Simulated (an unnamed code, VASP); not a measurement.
## CdTe (F-43m): VASP beside the unnamed code

One calculation is typed for both programs; each brings its own data sets. How far apart do they land? The cell is taken from a series of runs on this material, whose earlier steps may have relaxed, scaled, displaced or heated it; both programs get it as it stands.

Main program and level: unnamed code; plane waves, with VASP 6.6.1 beside it; PBE.

### Step 1. The structure

It takes space group F-43m (No. 216, cubic). The conventional cell has a = 6.410 Å, b = 6.410 Å, c = 6.410 Å, α = 90.00°, β = 90.00°, γ = 90.00°. Nearest to Cd lie 4 Te at 2.78 Å. Te has 4 Cd at 2.78 Å nearest. Farther neighbours and most contacts between anions are not listed.

Structure file:

```
Cd Te
1.0
     0.00000    3.20500    3.20500
     3.20500    0.00000    3.20500
     3.20500    3.20500    0.00000
Cd Te
1 1
Cartesian
  0.0000 0.0000 0.0000
  4.8075 4.8075 4.8075
```

### Step 2. VASP: relaxation of cell and atoms, PBE

The relaxed volume is the usual yardstick between codes: in a stiff, nearly cubic crystal its relative difference is about their pressure difference at one cell divided by the bulk modulus.

Lines of VASP's logs that name or quote its potential files are left out.

The input, INCAR:

```
SYSTEM = CdTe
  ALGO = Normal
  EDIFF = 1E-6
  EDIFFG = -0.005
  ENCUT = 600
  GGA = PE
  IBRION = 2
  ISIF = 3
  ISMEAR = 0
  LASPH = .TRUE.
  LCHARG = .FALSE.
  LREAL = .FALSE.
  LWAVE = .FALSE.
  NELM = 60
  NSW = 80
  PREC = Accurate
  SIGMA = 0.01
```

The input, POSCAR:

```
CdTe
1.0
    0.0000000000      3.2050000000      3.2050000000
    3.2050000000      0.0000000000      3.2050000000
    3.2050000000      3.2050000000      0.0000000000
Cd Te
1 1
Direct
    0.0000000000      0.0000000000      0.0000000000
    0.7500000000      0.7500000000      0.7500000000
```

The input, KPOINTS:

```
k-points
0
G
  8 8 8
  0 0 0
```

PAW data sets: Cd and Te (PBE family, release 64).

Started as:

```bash
$ mpirun -np 1 vasp_std > vasp.out
```

Numbers of over 12 decimals in the logs are rounded to 6 here.

Log:

```text
[banner, memory and clock lines left out]
POSCAR found type information on POSCAR CdTe
 POSCAR found :  2 types and       2 ions
 LDA part: xc-table for (Slater+PW92), standard interpolation
 POSCAR, INCAR and KPOINTS ok, starting setup
 FFT: planning ... GRIDC
 FFT: planning ... GRID_SOFT
 FFT: planning ... GRID
 WAVECAR not read
 entering main loop
N       E                     dE             d eps       ncg     rms          rms(c)
DAV:   1     0.108946092445E+03    0.10895E+03   -0.89911E+03   770   0.134E+03
DAV:   2    -0.596280902113E+00   -0.10954E+03   -0.10513E+03   854   0.288E+02
DAV:   3    -0.491302215023E+01   -0.43167E+01   -0.43064E+01   914   0.595E+01
DAV:   4    -0.495398331722E+01   -0.40961E-01   -0.40957E-01  1029   0.520E+00
DAV:   5    -0.495425810705E+01   -0.27479E-03   -0.27479E-03   889   0.351E-01    0.602E+00
DAV:   6    -0.474087421710E+01    0.21338E+00   -0.45833E-01   844   0.931E+00    0.486E+00
DAV:   7    -0.472537060429E+01    0.15504E-01   -0.12611E-01   864   0.267E+00    0.182E+00
DAV:   8    -0.472602598331E+01   -0.65538E-03   -0.11469E-02   774   0.151E+00    0.542E-01
DAV:   9    -0.472634135522E+01   -0.31537E-03   -0.95581E-04   867   0.380E-01    0.134E-01
DAV:  10    -0.472640628067E+01   -0.64925E-04   -0.13493E-04   839   0.120E-01    0.567E-02
DAV:  11    -0.472644655913E+01   -0.40278E-04   -0.84348E-05   782   0.733E-02    0.364E-02
DAV:  12    -0.472644518239E+01    0.13767E-05   -0.39832E-06   874   0.217E-02    0.209E-02
DAV:  13    -0.472644493957E+01    0.24282E-06   -0.54200E-07   532   0.441E-03
   1 F= -.47264449E+01 E0= -.47264449E+01  d E =-.472644E+01
       N       E                     dE             d eps       ncg     rms          rms(c)
DAV:   1    -0.728316465561E+01   -0.25567E+01   -0.56119E+01   819   0.103E+02    0.165E+01
DAV:   2    -0.515849358774E+01    0.21247E+01   -0.50175E+00   759   0.372E+01    0.538E+00
DAV:   3    -0.487449336669E+01    0.28400E+00   -0.52803E-01   834   0.900E+00    0.492E+00
DAV:   4    -0.480677018731E+01    0.67723E-01   -0.10358E-01   794   0.250E+00    0.138E+00
DAV:   5    -0.480394971519E+01    0.28205E-02   -0.57616E-03   822   0.709E-01    0.386E-01
DAV:   6    -0.480407877931E+01   -0.12906E-03   -0.14476E-03   794   0.364E-01    0.175E-01
DAV:   7    -0.480408892874E+01   -0.10149E-04   -0.18406E-04   884   0.170E-01    0.402E-02
DAV:   8    -0.480412641573E+01   -0.37487E-04   -0.62251E-05   794   0.634E-02    0.882E-03
DAV:   9    -0.480412780468E+01   -0.13889E-05   -0.82387E-06   899   0.385E-02    0.561E-03
DAV:  10    -0.480412861323E+01   -0.80855E-06   -0.13463E-06   731   0.104E-02
   2 F= -.48041286E+01 E0= -.48041286E+01  d E =-.776837E-01
       N       E                     dE             d eps       ncg     rms          rms(c)
DAV:   1    -0.495317537913E+01   -0.14905E+00   -0.29485E+00   829   0.218E+01    0.266E+00
DAV:   2    -0.482471265704E+01    0.12846E+00   -0.36751E-01   814   0.923E+00    0.823E-01
DAV:   3    -0.481204896977E+01    0.12664E-01   -0.32531E-02   789   0.184E+00    0.675E-01
DAV:   4    -0.481044102304E+01    0.16079E-02   -0.31299E-03   809   0.455E-01    0.140E-01
DAV:   5    -0.481037813228E+01    0.62891E-04   -0.32327E-04   817   0.230E-01    0.974E-02
DAV:   6    -0.481039721726E+01   -0.19085E-04   -0.10723E-04   799   0.110E-01    0.312E-02
DAV:   7    -0.481039380711E+01    0.34102E-05   -0.59677E-06   849   0.279E-02    0.775E-03
DAV:   8    -0.481039508814E+01   -0.12810E-05   -0.21877E-06   780   0.106E-02    0.197E-03
DAV:   9    -0.481039513963E+01   -0.51485E-07   -0.76324E-08   447   0.340E-03
   3 F= -.48103951E+01 E0= -.48103951E+01  d E =-.839502E-01
[... lines that VASP prints between these steps are left out, but for these:]
 reached required accuracy - stopping structural energy minimisation
```

From OUTCAR (step 2):

```text
 ion  position               nearest neighbor table
   1  0.000  0.000  0.000-   2 2.78   2 2.78   2 2.78   2 2.78
   2  0.750  0.750  0.750-   1 2.78   1 2.78   1 2.78   1 2.78

----------------------------------------------------------------------------------------

  volume of cell :      65.8437

  direct lattice vectors                    reciprocal lattice vectors
     0.000000000  3.205000000  3.205000000    -0.156006240  0.156006240  0.156006240
     3.205000000  0.000000000  3.205000000     0.156006240 -0.156006240  0.156006240
     3.205000000  3.205000000  0.000000000     0.156006240  0.156006240 -0.156006240

 Following reciprocal coordinates:
            Coordinates               Weight
  0.000000  0.000000  0.000000      1.000000
  0.125000  0.000000  0.000000      8.000000
  0.250000  0.000000  0.000000      8.000000
  0.375000  0.000000  0.000000      8.000000
  0.500000  0.000000  0.000000      4.000000
  0.125000  0.125000  0.000000      6.000000
  0.250000  0.125000  0.000000     24.000000
  0.375000  0.125000  0.000000     24.000000
  0.500000  0.125000  0.000000     24.000000
 -0.375000  0.125000  0.000000     24.000000
 -0.250000  0.125000  0.000000     24.000000
 -0.125000  0.125000  0.000000     12.000000
  0.250000  0.250000  0.000000      6.000000
  0.375000  0.250000  0.000000     24.000000
  0.500000  0.250000  0.000000     24.000000
 -0.375000  0.250000  0.000000     24.000000
 -0.250000  0.250000  0.000000     12.000000
  0.375000  0.375000  0.000000      6.000000
  0.500000  0.375000  0.000000     24.000000
 -0.375000  0.375000  0.000000     12.000000
  0.500000  0.500000  0.000000      3.000000
  0.375000  0.250000  0.125000     24.000000
  0.500000  0.250000  0.125000     48.000000
 -0.375000  0.250000  0.125000     24.000000
 [... further k-points ...]
   k-points           NKPTS =     29   k-points in BZ     NKDIM =     29   number of bands    NBANDS=     13
   number of dos      NEDOS =    301   number of ions     NIONS =      2
[...]
2      -6.2444      2.00000
      3      -6.2435      2.00000
      4      -6.0864      2.00000
      5      -6.0852      2.00000
      6      -5.8136      2.00000
      7      -2.0381      2.00000
      8       0.4806      2.00000
      9       1.0846      2.00000
     10       4.1836      0.00000
     11       6.7785      0.00000
     12       7.2400      0.00000
     13       8.3900      0.00000

 k-point    11 :      -0.2500    0.1250    0.0000
  band No.  band energies     occupation
      1      -8.7994      2.00000
      2      -6.2622      2.00000
      3      -6.2532      2.00000
      4      -6.0934      2.00000
      5      -6.0921      2.00000
      6      -6.0121      2.00000
      7      -1.2231      2.00000
      8       0.6488      2.00000
      9       1.3625      2.00000
     10       4.2151      0.00000
     11       6.7934      0.00000
     12       7.0481      0.00000
     13       7.3573      0.00000

 k-point    12 :      -0.1250    0.1250    0.0000
  band No.  band energies     occupation
      1      -8.9189      2.00000
      2      -6.2837      2.00000
      3      -6.2731      2.00000
      4      -6.1925      2.00000
      5      -6.0930      2.00000
      6      -6.0824      2.00000
      7      -0.1699      2.00000
      8       1.1045      2.00000
      9       1.6165      2.00000
     10       3.8851      0.00000
     11       6.2645      0.00000
     12       6.7248      0.00000
     13       7.1781      0.00000

 k-point    13 :       0.2500    0.2500    0.0000
  band No.  band energies     occupation
      1      -8.8165      2.00000
      2      -6.2395      2.00000
      3      -6.2395      2.00000
      4      -6.1585      2.00000
      5      -6.0747      2.00000
      6      -6.0549      2.00000
      7      -0.7660      2.00000
      8       0.8259      2.00000
      9       0.8259      2.00000
     10       4.5978      0.00000
     11       5.1706      0.00000
     12       8.1369      0.00000
     13       8.1369      0.00000

 [... further k-points ...]

------------------------ aborting loop because EDIFF is reached ----------------------------------------

  FORCE on cell =-STRESS in cart. coord.  units (eV):
  Direction    XX          YY          ZZ          XY          YZ          ZX
  --------------------------------------------------------------------------------------
  augment     6.28473     6.28473     6.28473    -0.00001    -0.00001    -0.00001
  -------------------------------------------------------------------------------------
  Total        0.0087453      0.0087453      0.0087453      0.0000000      0.0000000      0.0000000
  in kB        0.1929831      0.1929831      0.1929831      0.0000000      0.0000000      0.0000000
  external PRESSURE =       0.1929831 kB  Pullay stress =       0.0000000 kB

 VOLUME and BASIS-vectors are now :
 -----------------------------------------------------------------------------
  energy-cutoff  :      600.00
  volume of cell :       72.60
      direct lattice vectors                 reciprocal lattice vectors
    -0.000000000  3.311144243  3.311144243    -0.151005200  0.151005200  0.151005200
     3.311144243  0.000000000  3.311144243     0.151005200 -0.151005200  0.151005200
     3.311144243  3.311144243  0.000000000     0.151005200  0.151005200 -0.151005200

 POSITION                                       TOTAL-FORCE (eV/Angst)
 -----------------------------------------------------------------------------------
      0.00000      0.00000      0.00000         0.000000      0.000000      0.000000
      4.96672      4.96672      4.96672        -0.000000     -0.000000     -0.000000
 -----------------------------------------------------------------------------------
    total drift:                                0.000000      0.000000      0.000001

  FREE ENERGIE OF THE ION-ELECTRON SYSTEM (eV)
  ---------------------------------------------------
  free  energy   TOTEN  =        -4.8103951396 eV

  energy  without entropy=       -4.8103951396  energy(sigma->0) =       -4.81039514

 reached required accuracy - stopping structural energy minimisation

[... 11 further parts left out ...]
```

CONTCAR:

```
CdTe
   1.00000000000000
    -0.0000000000000000    3.3111442430951672    3.3111442430951672
     3.3111442430951672    0.0000000000000000    3.3111442430951672
     3.3111442430951672    3.3111442430951672    0.0000000000000000
  Cd              Te
     1     1
Direct
     0.0000000000000000    0.0000000000000000    0.0000000000000000
     0.7500000000000000    0.7500000000000000    0.7500000000000000
```

### Step 3. The unnamed code: relaxation of cell and atoms, PBE

The unnamed code runs on its default PAW (the set named soft_2) files.

The same cell, functional and mesh now go to the unnamed code.

The input, input.yaml:

```yaml
crystal:
  lattice:
    - [0.0, 3.205, 3.205]
    - [3.205, 0.0, 3.205]
    - [3.205, 3.205, 0.0]
  atoms:
    - { symbol: Cd, position: [0.0, 0.0, 0.0] }
    - { symbol: Te, position: [0.75, 0.75, 0.75] }
basis:
  ecutwfc: 420
  xc_grid: 2
hamiltonian:
  xc: pbe
kpoints:
  mp_grid: { grid: [8, 8, 8] }
scf:
  occupations: { method: fixed }
  max_iter: 120
relax:
  f_tol: 0.005
  max_steps: 60
  cell: {}
output:
  forces: true
  stress: true
checkpoint:
  write: "../cell.run"
  compress: false
  write_wavefunctions: false
  write_every: 100000
```

Started as:

```bash
$ dft run input.yaml --threads 4 --pin off --max-ram 7536MiB --backend cpu --events-out ev --progress --plain --runs-dir out
```

Log:

```text
Engine: dft, aarch64-unknown-linux-gnu
Pseudopotentials: kind: paw
Pseudopotential: Cd, paw, valence charge 20, recommended cutoff 420 eV (normal), Cd.paw
Pseudopotential: Te, paw, valence charge 16, recommended cutoff 420 eV (normal), Te.paw
Functional definition: PBE
  parameter kappa = 0.804
  parameter beta = 0.066725
  exchange = pbe_x(kappa = kappa, mu = beta*pi^2/3)
  correlation = pbe_c(beta = beta)
Crystal: 2 atoms, lattice volume = 65.844 Å³
Basis set: ecut = 420 eV, 1243 PW (Γ), exchange–correlation on 64×64×64 points (8 copies of the dense FFT grid, shifted against one another)
Bands: 22, of which v1, the nominal top of the filled ones, is band 18 counted from 1 (17 counted from 0)
Symmetry: 24 space group operations
Space group: F-43m (ITA 216), of the structure as read, at distance tolerance 4.0e-5 Å
k-points: 29 of 512 (time reversal used)
Non-local potential: Cd, projectors of the file, l = 0: 3, l = 1: 2, l = 2: 2, l = 3: 1
Non-local potential: Te, projectors of the file, l = 0: 2, l = 1: 2, l = 2: 2, l = 3: 2
PAW form: soft (Blöchl's): semilocal exchange-correlation on the pseudo side does not see the compensation charge
PAW one-centre angular grid: Cd, 590 points (default); XC on 64 Gauss nodes
PAW one-centre angular grid: Te, 590 points (default); XC on 64 Gauss nodes
Initial density: superposition of atomic densities (neutral atoms: chi_scale 0, normalization atom), corrected by the library's trained network
Initial wavefunctions: pseudopotential atomic-orbital guess
Functional: x = pbe(κ = 0.804, μ = 0.219515), c = pbe(β = 0.066725)
SCF iter   1: F=—  HF=-15235.259311 eV  |F-HF|=—  |Δ(HF+E_count)|=         —  Δρ=1.41e-3  dr2=3.14e-3  ethr=1.77e-3  ⟨swp⟩=4.9  Hψ=2483  notcnv=0  defer=52
preconditioner: auto → none  [insulator: Δε(μ)=0.855 eV  Ē_g=11.556 eV  n_scr=14 (ndim 8)  ℏωp=19.4 eV  f_vac=0.179  ε∞_Penn≈3.8]
SCF iter   2: F=—  HF=-15235.258615 eV  |F-HF|=—  |Δ(HF+E_count)|=   6.96e-4  Δρ=5.48e-4  dr2=2.06e-4  ethr=8.72e-6  ⟨swp⟩=3.0  Hψ=1263  notcnv=0  defer=53
SCF iter   3: F=—  HF=-15235.258661 eV  |F-HF|=—  |Δ(HF+E_count)|=   4.61e-5  Δρ=2.14e-4  dr2=3.14e-5  ethr=5.72e-7  ⟨swp⟩=2.8  Hψ=1215  notcnv=0  defer=53
SCF iter   4: F=—  HF=-15235.258682 eV  |F-HF|=—  |Δ(HF+E_count)|=   2.14e-5  Δρ=7.11e-5  dr2=3.12e-6  ethr=8.73e-8  ⟨swp⟩=2.0  Hψ=929  notcnv=0  defer=45
SCF iter   5: F=—  HF=-15235.258691 eV  |F-HF|=—  |Δ(HF+E_count)|=   9.01e-6  Δρ=1.68e-5  dr2=1.25e-7  ethr=8.66e-9  ⟨swp⟩=2.0  Hψ=899  notcnv=0  defer=50
SCF iter   6: F=-15235.258692 eV  HF=-15235.258692 eV  |F-HF|=1.52e-9  |Δ(HF+E_count)|=   5.10e-7  Δρ=2.27e-6  dr2=1.92e-9  ethr=2.78e-10  ⟨swp⟩=5.0  Hψ=2158  notcnv=0
SCF 1 converged in 6 iterations: F = -15235.258692 eV  dr2 = 1.92e-9
  greatest PAW one-centre occupation: 1.000 electrons in one spin orbital (limit 2), on the Cd atom at site 0 (counted from 0), in its partial waves of l = 0
relax step   1: F+E_penalty+E_count = -15235.25869199 eV  Δ(F+E_penalty+E_count) = +0.000e0 eV  max|allowed force component| = 7.286e-17 eV/Å  Δτ_max = 0.0000 Å  P = +4.239 GPa  Ω = 65.844 Å³  (6 SCF iters, dr2 threshold 1.00e-7 eV, accepted)
[...]
relax step   2: F+E_penalty+E_count = -15235.31854622 eV  Δ(F+E_penalty+E_count) = -5.985e-2 eV  max|allowed force component| = 2.313e-17 eV/Å  Δτ_max = 0.0000 Å  P = -1.529 GPa  Ω = 76.139 Å³  energy of the carried Pulay correction = -2.198e-3 eV  (6 SCF iters, dr2 threshold 2.00e-7 eV, accepted)
[...]
relax step   3: F+E_penalty+E_count = -15235.33676382 eV  Δ(F+E_penalty+E_count) = -1.822e-2 eV  max|allowed force component| = 3.961e-17 eV/Å  Δτ_max = 0.0000 Å  P = -0.287 GPa  Ω = 73.110 Å³  energy of the carried Pulay correction = -1.605e-3 eV  (5 SCF iters, dr2 threshold 2.00e-7 eV, accepted)
[...]
relax step   4: F+E_penalty+E_count = -15235.33744673 eV  Δ(F+E_penalty+E_count) = -6.829e-4 eV  max|allowed force component| = 3.787e-17 eV/Å  Δτ_max = 0.0000 Å  P = +0.027 GPa  Ω = 72.443 Å³  energy of the carried Pulay correction = -1.469e-3 eV  (4 SCF iters, dr2 threshold 2.00e-7 eV, accepted)
[...]
relax step   5: F+E_penalty+E_count = -15235.33869285 eV  Δ(F+E_penalty+E_count) = -1.246e-3 eV  max|allowed force component| = 2.920e-17 eV/Å  Δτ_max = 0.0000 Å  P = +0.015 GPa  Ω = 72.443 Å³  stress off target by 1.47e-2 GPa  SCF on the basis re-selected at this cell (its energy is not comparable with the rows above)  (6 SCF iters)
basis re-selected at this cell: Δ(F+E_penalty+E_count) = -1.246e-3 eV, ΔP = -0.013 GPa vs the last step (what re-selecting the basis moved, of the pressure what is left beyond the Pulay correction that the steps carried, after the strain that the cell walked since its last selection, with what the two solves' SCF thresholds leave and, on support functions, any second-order correction that the steps lacked; it is no m [...]
SCF converged after 6 iterations
Free energy (F): -15235.338693 eV
Harris-Foulkes:  -15235.338693 eV  (|F-HF|=1.82e-11)
Internal energy: -15235.338693 eV  (E = F + TS)
E sigma→0 (E₀):  -15235.338693 eV
Fermi energy:    6.607053 eV
--- Per-component energies (eV) ---
  E_band       = -814.983912
  E_kinetic    = 684.560171
  E_local      = -5554.764093  (includes V_loc(G=0)·N_el)
  E_nonlocal   = -276.745086
  E_hartree    = 2788.925902
  E_xc         = -300.464442
  E_vxc        = -324.993705  (∫ρ·V_xc dr)
  E_paw        = -8746.038675  (= ΣΔE_a)
  E_vpaw       = -920.892752  (= ΣTr[D̂ρ^β])
  E_aug_tail   = -0.000158  (compensation charges beyond the density's cutoff)
  E_ewald      = -3830.812312
  E_smearing   = -0.000000  (= −TS)
  E_closure    = 0.000000  (closes the sum)
  Σ components = -15235.338693   (vs F -15235.338693, Δ=0.00e0)
--- Forces (eV/Å), atoms counted from 1 ---
  atom   1  Cd    -0.00000000     0.00000000     0.00000000
  atom   2  Te     0.00000000    -0.00000000    -0.00000000
  max |Σ_I F_I| component: 4.34e-17 eV/Å
--- Stress (GPa, compression-positive) ---
        0.014745      -0.000000      -0.000000
       -0.000000       0.014745       0.000000
       -0.000000       0.000000       0.014745
  P = ⅓ Tr σ = 0.0147 GPa (0.147 kbar)
--- Relaxed structure (4 steps of the walk, 4 accepted, 1 SCFs on fresh bases) ---
  F+E_penalty+E_count = -15235.33869285 eV   max|allowed force component| = 2.920e-17 eV/Å   (the final SCF, on the basis selected at the relaxed cell)
  cell:  # Å, volume = 72.4431 Å³
    - [0, 3.308687, 3.308687]
    - [3.308687, 0, 3.308687]
    - [3.308687, 3.308687, 0]
  atoms:
    - { symbol: Cd, position: [0, 0, 0] }
    - { symbol: Te, position: [0.75, 0.75, 0.75] }
```

Wall time 4.1 s (4 threads of Arm Neoverse V2, shared host); peak memory 0.4 GiB.

### Step 4. Comparison

Known differences besides the potentials themselves: fixed occupations in the unnamed code, narrow Gaussian smearing in VASP; the data sets hold 36 valence electrons in the unnamed code (on its default PAW (the set named soft_2) files) and 18 in VASP; the cutoff is 420 eV in the unnamed code and 600 eV in VASP; the unnamed code adds a Pulay correction to the stress that steers its cell, VASP none. Total energies have different zeros and are not compared.

The two programs side by side:

```tsv
quantity	unnamed code	VASP	difference
volume (Å³)	72.44	72.60	-0.22 %
edge a after relaxation, in the typed setting (Å)	4.679	4.683	-0.07 %
```

### Step 5. Outcome

```json
{
  "difference in volume (relaxation of cell and atoms, PBE)": "-0.22 %"
}
```

**Reading.** The difference in volume is -0.22 % (relaxation of cell and atoms, PBE), within the 1.2 % picked in this series as the mark of a large difference, as far as the stopping tolerances let one tell. The data sets hold unlike numbers of valence electrons (36 in the unnamed code and 18 in VASP), so part of the differences may come from the potentials. Such differences can come from data sets, numerical settings and the points named under the comparisons, not from the functional's error against experiment.

[Lines on the potential files, build, host, timing and source positions are cut from VASP's logs without a mark.]

[Logs are printed without paths, hosts, clocks, repeated set-up lines and the standing remarks that a program may print on its own settings, such as how far it seeks lower states.]

[Hosts, paths, dates, database ids (printed as entryN), source tags and the programs' standing remarks are cut or masked in the printed files.]

[VASP runs that did not converge can be left out without a line of their own.]
